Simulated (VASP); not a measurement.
# La4MgAl6 (a cell with a defect) in VASP: notebook

Runs on La4MgAl6 (a cell with a defect). Level: PBEsol. Tasks: single point.

All numbers are computed with VASP 6.6.1; they aren't measurements. Logs are shortened: lines on timing, memory, paths and dates and some standing lists are left out, and cuts for length are marked.

### Step 1. The cell of the first run

The cell holds a defect, 11 atoms: a = 11.498 Å, b = 5.749 Å, c = 5.749 Å, α = 60.82°, β = 60.82°, γ = 60.82°.

### Step 2. Single point, PBEsol (atoms taken out, then relaxed in part)

The input, INCAR:

```
SYSTEM = La4MgAl6
PREC = Accurate
ENCUT = 520
EDIFF = 1E-7
ISMEAR = 0
SIGMA = 0.05
LREAL = .FALSE.
LASPH = .TRUE.
NELM = 100
ALGO = Normal
ISIF = 2
LWAVE = .FALSE.
LCHARG = .FALSE.
GGA = PS
NBANDS = 43
```

The input, KPOINTS:

```
Automatic mesh
0
G
  2 3 3
  0 0 0
```

The input, POSCAR:

```
La4MgAl6
1.0
    5.8203481835      3.3603795906      9.3296961524
   -2.9101740918      1.6801897953      4.6648480762
    0.0000000000     -3.3603795905      4.6648480762
Al La Mg
6 4 1
Direct
    0.0000000000      0.5000000000      1.0000000000
    0.2538890597     -0.0072712220      0.9927287780
    0.5000000000      1.0000000000      0.5000000000
    0.5000000000      0.5000000000      1.0000000000
    0.7461109403      0.0072712220      1.0072712220
    1.0000000000      1.0000000000      0.5000000000
    0.3126138039      0.6102860254      0.6102860254
    0.1936567792      0.3725107562      0.3725107562
    0.8063432208      0.6274892438      0.6274892438
    0.6873861961      0.3897139746      0.3897139746
    1.0000000000      1.0000000000      1.0000000000
```

Potentials or basis: VASP PAW PBE potentials, release 64 (Al, La, Mg).

Command:

```sh
$ cat potpaw_PBE.64/Al/POTCAR potpaw_PBE.64/La/POTCAR potpaw_PBE.64/Mg/POTCAR > POTCAR
$ mpirun -np 1 vasp_std > vasp.out
```

OUTCAR:

```text
SYSTEM = La4MgAl6
   PREC = Accurate
   ENCUT = 520
   EDIFF = 1E-7
   ISMEAR = 0
   LREAL = .FALSE.
   LASPH = .TRUE.
   NELM = 100
   ISIF = 2
   GGA = PS

 ion  position               nearest neighbor table
   1  0.000  0.500  0.000-  11 2.87  11 2.87   6 2.91   6 2.91   5 2.95   2 2.95  10 3.37   7 3.37
                             8 3.41   9 3.41   8 3.42   9 3.42
   2  0.254  0.993  0.993-   3 2.87   4 2.87  11 2.88   6 2.95   1 2.95   7 3.34   7 3.34   8 3.36
                             8 3.36   8 3.42   7 3.46
   3  0.500  0.000  0.500-   2 2.87   5 2.87   4 2.91   4 2.91   7 3.29  10 3.29   9 3.34   8 3.34
                            10 3.47   7 3.47
   4  0.500  0.500  0.000-   2 2.87   5 2.87   3 2.91   3 2.91  10 3.29   7 3.29   9 3.34   8 3.34
                            10 3.47   7 3.47
   5  0.746  0.007  0.007-   3 2.87   4 2.87  11 2.88   6 2.95   1 2.95  10 3.34  10 3.34   9 3.36
                             9 3.36   9 3.42  10 3.46
   6  0.000  0.000  0.500-  11 2.87  11 2.87   1 2.91   1 2.91   5 2.95   2 2.95  10 3.37   7 3.37
                             8 3.41   9 3.41   9 3.42   8 3.42
   7  0.313  0.610  0.610-   4 3.29   3 3.29   8 3.33   2 3.34   2 3.34   1 3.37   6 3.37   2 3.46
                             4 3.47   3 3.47  11 3.49  10 3.56   8 3.62   8 3.62
   8  0.194  0.373  0.373-   7 3.33   4 3.34   3 3.34   2 3.36   2 3.36   1 3.41   6 3.41   1 3.42
                             6 3.42   2 3.42  11 3.44  11 3.44   7 3.62   7 3.62   9 3.67
   9  0.806  0.627  0.627-  10 3.33   4 3.34   3 3.34   5 3.36   5 3.36   1 3.41   6 3.41   1 3.42
                             6 3.42   5 3.42  11 3.44  11 3.44  10 3.62  10 3.62   8 3.67
  10  0.687  0.390  0.390-   4 3.29   3 3.29   9 3.33   5 3.34   5 3.34   1 3.37   6 3.37   5 3.46
                             4 3.47   3 3.47  11 3.49   7 3.56   9 3.62   9 3.62
  11  0.000  0.000  0.000-   6 2.87   6 2.87   1 2.87   1 2.87   5 2.88   2 2.88   8 3.44   9 3.44
                             9 3.44   8 3.44   7 3.49  10 3.49

  LATTYP: Found a base centered monoclinic cell.
 ALAT       =     9.9164197818
 B/A-ratio  =     0.5869404797
 C/A-ratio  =     1.0166107318
 COS(beta)  =    -0.3388702439

  Lattice vectors:

 A1 = (   0.0000000000,   3.3603795905,  -4.6648480762)
 A2 = (   2.9101740918,  -1.6801897953,  -4.6648480762)
 A3 = (  -8.7305222753,  -5.0405693858,   0.0000000000)

Analysis of symmetry for initial positions (statically):
=====================================================================
 Subroutine PRICEL returns:
 Original cell was already a primitive cell.

 Routine SETGRP: Setting up the symmetry group for a
 base centered monoclinic supercell.

 Subroutine GETGRP returns: Found  4 space group operations
 (whereof  4 operations were pure point group operations)
 out of a pool of  4 trial point group operations.

The static configuration has the point symmetry C_2h.

Analysis of symmetry for dynamics (positions and initial velocities):
=====================================================================
 Subroutine PRICEL returns:
 Original cell was already a primitive cell.

 Routine SETGRP: Setting up the symmetry group for a
 base centered monoclinic supercell.

 Subroutine GETGRP returns: Found  4 space group operations
 (whereof  4 operations were pure point group operations)
 out of a pool of  4 trial point group operations.

The dynamic configuration has the point symmetry C_2h.

 Subroutine INISYM returns: Found  4 space group operations
 (whereof  4 operations are pure point group operations),
 and found     1 'primitive' translations

----------------------------------------------------------------------------------------

                                     Primitive cell

  volume of cell :     273.7134

  direct lattice vectors                    reciprocal lattice vectors
     5.820348184  3.360379591  9.329696152     0.085905514  0.049597571  0.035728209
    -2.910174092  1.680189795  4.664848076    -0.171811027  0.099195143  0.071456418
     0.000000000 -3.360379591  4.664848076     0.000000000 -0.198390286  0.071456418

  length of vectors
    11.498340501  5.749170250  5.749170250     0.105433302  0.210866605  0.210866605

  position of ions in fractional coordinates (direct lattice)
     1.000000000  0.500000000  0.000000000
     0.253889060  0.992728778  0.992728778
     0.500000000  0.000000000  0.500000000
     0.500000000  0.500000000  0.000000000
     0.746110940  0.007271222  0.007271222
     0.000000000  0.000000000  0.500000000
     0.312613804  0.610286025  0.610286025
     0.193656779  0.372510756  0.372510756
     0.806343221  0.627489244  0.627489244
     0.687386196  0.389713975  0.389713975
     0.000000000  0.000000000  0.000000000

  ion indices of the primitive-cell ions
   primitive index   ion index
                 1           1
                 2           2
                 3           3
                 4           4
                 5           5
                 6           6
                 7           7
                 8           8
                 9           9
                10          10
                11          11

----------------------------------------------------------------------------------------

 KPOINTS: Automatic mesh

Automatic generation of k-mesh.
 Grid dimensions read from file:
 generate k-points for:    2    3    3

 Generating k-lattice:

  Cartesian coordinates                     Fractional coordinates (reciprocal lattice)
     0.042952757  0.024798786  0.017864104     0.500000000 -0.000000000  0.000000000
    -0.057270342  0.033065048  0.023818806    -0.000000000  0.333333333  0.000000000
     0.000000000 -0.066130095  0.023818806     0.000000000  0.000000000  0.333333333

  Length of vectors
     0.052716651  0.070288868  0.070288868

  Shift w.r.t. Gamma in fractional coordinates (k-lattice)
     0.000000000  0.000000000  0.000000000

 Subroutine IBZKPT returns following result:
 ===========================================

 Found      8 irreducible k-points:

 Following reciprocal coordinates:
            Coordinates               Weight
  0.000000  0.000000  0.000000      1.000000
  0.500000 -0.000000  0.000000      1.000000
  0.000000  0.333333  0.000000      4.000000
  0.500000  0.333333 -0.000000      4.000000
 -0.000000  0.333333  0.333333      2.000000
  0.500000  0.333333  0.333333      2.000000
  0.000000 -0.333333  0.333333      2.000000
  0.500000 -0.333333  0.333333      2.000000
   k-points           NKPTS =      8   k-points in BZ     NKDIM =      8   number of bands    NBANDS=     43
   number of dos      NEDOS =    301   number of ions     NIONS =     11
   total plane-waves  NPLWV = 207360
   dimension x,y,z NGX =    90 NGY =   48 NGZ =   48
   dimension x,y,z NGXF=   180 NGYF=   96 NGZF=   96
   ions per type =               6   4   1
   NGX,Y,Z   is equivalent  to a cutoff of  13.01, 13.88, 13.88 a.u.
   NGXF,Y,Z  is equivalent  to a cutoff of  26.02, 27.76, 27.76 a.u.
 SYSTEM =  La4MgAl6
   PREC   = accura    normal or accurate (medium, high low for compatibility)
   ISTART =      0    job   : 0-new  1-cont  2-samecut
   ICHARG =      2    charge: 1-file 2-atom 10-const
   ISPIN  =      1    spin polarized calculation?
   LNONCOLLINEAR =      F non collinear calculations
   LSORBIT =      F    spin-orbit coupling
   LASPH  =      T    aspherical Exc in radial PAW
   ENCUT  =  520.0 eV  38.22 Ry    6.18 a.u.  21.38 10.69 10.69*2*pi/ulx,y,z
   NELM   =    100;   NELMIN=  2; NELMDL= -5     # of ELM steps
   EDIFF  = 0.1E-06   stopping-criterion for ELM
   LREAL  =      F    real-space projection
   EDIFFG = 0.1E-05   stopping-criterion for IOM
   NSW    =      0    number of steps for IOM
   IBRION =     -1    ionic relax: 0-MD 1-quasi-New 2-CG
   NFREE  =      0    steps in history (QN), initial steepest desc. (CG)
   ISIF   =      2    stress and relaxation
   ISYM   =      2    0-nonsym 1-usesym 2-fastsym
   POTIM  = 0.5000    time-step for ionic-motion
   TEBEG  =    0.0;   TEEND  =   0.0 temperature during run
   PSTRESS=    0.0 pullay stress
   NELECT =      64.0000    total number of electrons
   NUPDOWN=      -1.0000    fix difference up-down
   EMIN   =  10.00;   EMAX   =-10.00  energy-range for DOS
   EFERMI =   0.00;   METHOD = LEGACY
   ISMEAR =     0;   SIGMA  =   0.05  broadening in eV -4-tet -1-fermi 0-gaus
   EFERMI_NEDOS =   21; number of points for ismear=-14 and -15
   IALGO  =     38    algorithm
   IMIX   =      4    mixing-type and parameters
     AMIX     =   0.40;   BMIX     =  1.00
     AMIX_MAG =   1.60;   BMIX_MAG =  1.00
  volume/ion in A,a.u.               =      24.88       167.92
  Fermi-wavevector in a.u.,A,eV,Ry     =   1.008562  1.905907 13.839822  1.017198
  Thomas-Fermi vector in A             =   2.141437
   LORBIT       =      0    0 simple, 1 ext, 2 COOP (PROOUT), +10 PAW based schemes
   GGA     = PS    functional components
   LHFCALC =     F    Hartree Fock is set to
   AEXX    =    0.0000 exact exchange contribution
   IVDW    =     0    specifies the selected vdW correction
   LEPSILON=     F    determine dielectric tensor
   LRPA    =     F    only Hartree local field effects (RPA)
 non-spin polarized calculation
 Gauss-broadening in eV      SIGMA  =   0.05
  energy-cutoff  :      520.00
  volume of cell :      273.71
 maximum number of plane-waves:      7388
 NGX is ok and might be reduce to    90
   NGX = 43   NGY = 21   NGZ = 21

 number of electron      64.0000001 magnetization

 Free energy of the ion-electron system (eV)
  ---------------------------------------------------
  ext. energy  EPLUGINS =         0.00000000
  ---------------------------------------------------
  free energy    TOTEN  =       -50.80743351 eV

  energy without entropy =      -50.79730468  energy(sigma->0) =      -50.80236909

 E-fermi :   6.9139     XC(G=0):  -9.7487

 val. band max:        6.8615600759   @ k =  -0.0000   0.3333   0.3333
 cond. band min:       6.9177896738   @ k =   0.0000   0.3333   0.0000
 fundamental gap:      0.0562295980
 Fermi energy:         6.9139457225

 k-point     1 :       0.0000    0.0000    0.0000
  band No.  band energies     occupation
      1     -25.7415      2.00000
      2     -25.6902      2.00000
      3     -25.5138      2.00000
      4     -25.4652      2.00000
      5     -10.0014      2.00000
      6      -9.9702      2.00000
[... 35 lines left out ...]
     42       8.8330      0.00000
     43       8.8780      0.00000

 k-point     2 :       0.5000   -0.0000    0.0000
  band No.  band energies     occupation
      1     -25.7285      2.00000
      2     -25.7081      2.00000
      3     -25.4887      2.00000
      4     -25.4853      2.00000
      5      -9.9919      2.00000
      6      -9.9814      2.00000
[... 35 lines left out ...]
     42       8.6070      0.00000
     43       8.7566      0.00000

 k-point     3 :       0.0000    0.3333    0.0000
  band No.  band energies     occupation
      1     -25.7093      2.00000
      2     -25.6589      2.00000
      3     -25.5449      2.00000
      4     -25.4995      2.00000
      5     -10.0232      2.00000
      6      -9.9989      2.00000
[... 183 lines left out ...]
      6     -10.0329      2.00000
[... 35 lines left out ...]
     42       8.5075      0.00000
     43       8.7128      0.00000

 k-point     8 :       0.5000   -0.3333    0.3333
  band No.  band energies     occupation
      1     -25.6713      2.00000
      2     -25.6349      2.00000
      3     -25.5637      2.00000
      4     -25.5442      2.00000
      5     -10.0546      2.00000
      6     -10.0314      2.00000
[... 35 lines left out ...]
     42       8.2184      0.00000
     43       8.6399      0.00000

------------------------ aborting loop because EDIFF is reached ----------------------------------------

  FORCE on cell =-STRESS in cart. coord.  units (eV):
  Direction    XX          YY          ZZ          XY          YZ          ZX
  --------------------------------------------------------------------------------------
  -------------------------------------------------------------------------------------
  Total       -4.4832826     -5.2227879     -1.2882843      0.6404303     -0.0540671     -0.0936469
  in kB      -26.2428281    -30.5715112     -7.5409531      3.7487495     -0.3164808     -0.5481609
  external PRESSURE =     -21.4517642 kB  Pullay stress =       0.0000000 kB

 VOLUME and BASIS-vectors are now :
 -----------------------------------------------------------------------------
  energy-cutoff  :      520.00
  volume of cell :      273.71
      direct lattice vectors                 reciprocal lattice vectors
     5.820348184  3.360379591  9.329696152     0.085905514  0.049597571  0.035728209
    -2.910174092  1.680189795  4.664848076    -0.171811027  0.099195143  0.071456418
     0.000000000 -3.360379591  4.664848076     0.000000000 -0.198390286  0.071456418

 POSITION                                       TOTAL-FORCE (eV/Angst)
 -----------------------------------------------------------------------------------
     -1.45509      0.84009      2.33242        -0.000000      0.000000     -0.000000
     -1.41129     -0.81481     11.63057         0.023781      0.013730      0.002943
      2.91017      0.00000      6.99727        -0.000000      0.000000     -0.000000
      1.45509      2.52028      6.99727        -0.000000      0.000000      0.000000
      4.32146      2.49500      7.02883        -0.023781     -0.013730     -0.002943
      0.00000     -1.68019      2.33242        -0.000000      0.000000     -0.000000
      0.04348      0.02510      8.61037        -0.020060     -0.011582     -0.026232
      0.04308      0.02487      5.28217        -0.008587     -0.004958     -0.004293
      2.86710      1.65532     13.37722         0.008587      0.004958      0.004293
      2.86669      1.65509     10.04902         0.020060      0.011582      0.026232
      0.00000      0.00000      0.00000        -0.000000      0.000000      0.000000
 -----------------------------------------------------------------------------------
    total drift:                                0.000000     -0.000000      0.000000

  FREE ENERGIE OF THE ION-ELECTRON SYSTEM (eV)
  ---------------------------------------------------
  free  energy   TOTEN  =       -50.8074335113 eV

  energy  without entropy=      -50.7973046782  energy(sigma->0) =      -50.80236909
```

It took 2.6 min on 1 thread of Intel Xeon 6975P-C (Granite Rapids), shared host; peak memory 0.52 GiB.

What came out:

* Free energy: -50.8074 eV
* Pressure: -2.1 GPa
* Largest force: 0.035 eV/Å
* Band gap on the k mesh: zero (bands 32 and 33 overlap by 0.28 eV)

Forces on the atoms (eV/Å):
```
Al   0.000  0.000  0.000
Al   0.024  0.014  0.003
Al   0.000  0.000  0.000
Al   0.000  0.000  0.000
Al  -0.024 -0.014 -0.003
Al   0.000  0.000  0.000
La  -0.020 -0.012 -0.026
La  -0.009 -0.005 -0.004
La   0.009  0.005  0.004
La   0.020  0.012  0.026
Mg   0.000  0.000  0.000
```

Levels at points of the mesh, in eV from the Fermi level:
| k point | band 30 | band 31 | band 32 | band 33 | band 34 | band 35 |
| --- | --- | --- | --- | --- | --- | --- |
| (0.00, 0.00, 0.00) | -0.90 | -0.71 | -0.46 | -0.19 | 0.14 | 0.71 |
| (0.50, 0.00, 0.00) | -1.09 | -0.74 | -0.40 | -0.17 | 0.09 | 0.57 |

Caveat: the k points lie up to 0.44 Å⁻¹ apart; the cell differs from its parent crystal (atoms taken out, then relaxed in part); the PAW data sets were made with another functional, which shifts forces and pressure a little; spin-orbit coupling is left out, which moves the levels of the heavy elements.

### Step 3. Single point, PBEsol (atoms taken out, then relaxed in part)

The input, INCAR:

```
ALGO     = Normal         # electronic algorithm
EDIFF    = 1E-7           # SCF threshold, eV
ENCUT    = 520            # plane-wave cutoff, eV
GGA      = PS             # functional
ISIF     = 2              # what is computed and relaxed
ISMEAR   = 0              # smearing method
LASPH    = T              # aspherical terms in the spheres
LCHARG   = F              # write CHGCAR
LREAL    = F              # projectors in reciprocal space
LWAVE    = F              # write WAVECAR
NBANDS   = 43             # bands
NELM     = 100            # most SCF steps
PREC     = Accurate       # precision mode
SIGMA    = 0.05           # smearing width, eV
```

The input, KPOINTS:

```
k-points
0
Gamma
  2 3 3
```

The input, POSCAR:

```
La4MgAl6
1.0
    5.8203481835      3.3603795906      9.3296961524
   -2.9101740918      1.6801897953      4.6648480762
    0.0000000000     -3.3603795905      4.6648480762
Al La Mg
6 4 1
Direct
    0.0000000000      0.5000000000      1.0000000000
    0.2461112964      0.0072712735      1.0072712735
    0.5000000000      1.0000000000      0.5000000000
    0.5000000000      0.5000000000      1.0000000000
    0.7538887036     -0.0072712735      0.9927287265
    1.0000000000      1.0000000000      0.5000000000
    0.3063441893      0.6274885649      0.6274885649
    0.1873877028      0.3897132294      0.3897132294
    0.8126122972      0.6102867706      0.6102867706
    0.6936558107      0.3725114351      0.3725114351
    0.5000000000      1.0000000000      1.0000000000
```

Potentials or basis: VASP PAW PBE potentials, release 64 (Al, La, Mg).

Command:

```sh
$ cat potpaw_PBE.64/Al/POTCAR potpaw_PBE.64/La/POTCAR potpaw_PBE.64/Mg/POTCAR > POTCAR
$ mpirun -np 1 vasp_std > vasp.out
```

Run time: 2.7 min. Hardware: 1 thread of Intel Xeon 6975P-C (Granite Rapids), shared host; peak memory 0.52 GiB.

Results (log left out):

```yaml
Free_energy: -50.8074 eV
Pressure: -2.1 GPa
Largest_force: 0.035 eV/Å
Band_gap_on_the_k_mesh: zero (bands 32 and 33 overlap by 0.28 eV)
```

Forces in eV/Å, atoms in the order of the input:
```
Al   0.000  0.000  0.000
Al  -0.024 -0.014 -0.003
Al   0.000  0.000  0.000
Al   0.000  0.000  0.000
Al   0.024  0.014  0.003
Al   0.000  0.000  0.000
La   0.009  0.005  0.004
La   0.020  0.012  0.026
La  -0.020 -0.012 -0.026
La  -0.009 -0.005 -0.004
Mg   0.000  0.000  0.000
```

Stress tensor (GPa, compression positive):
```
-2.62  0.37 -0.05
 0.37 -3.06 -0.03
-0.05 -0.03 -0.75
```

Levels at points of the mesh, in eV from the Fermi level:
```tsv
k point	band 28	band 29	band 30	band 31	band 32	band 33	band 34	band 35	band 36	band 37
(0.00, 0.00, 0.00)	-1.32	-1.10	-0.90	-0.71	-0.46	-0.19	0.14	0.71	1.11	1.26
(0.50, 0.00, 0.00)	-1.21	-1.20	-1.09	-0.74	-0.40	-0.17	0.09	0.57	0.65	1.51
```

Caveat: the k points lie up to 0.44 Å⁻¹ apart; the cell differs from its parent crystal (atoms taken out, then relaxed in part); the PAW data sets were made with another functional, which shifts forces and pressure a little; spin-orbit coupling is left out, which moves the levels of the heavy elements.

The gap in the log of VASP goes by the Fermi energy; the results here count the filled bands.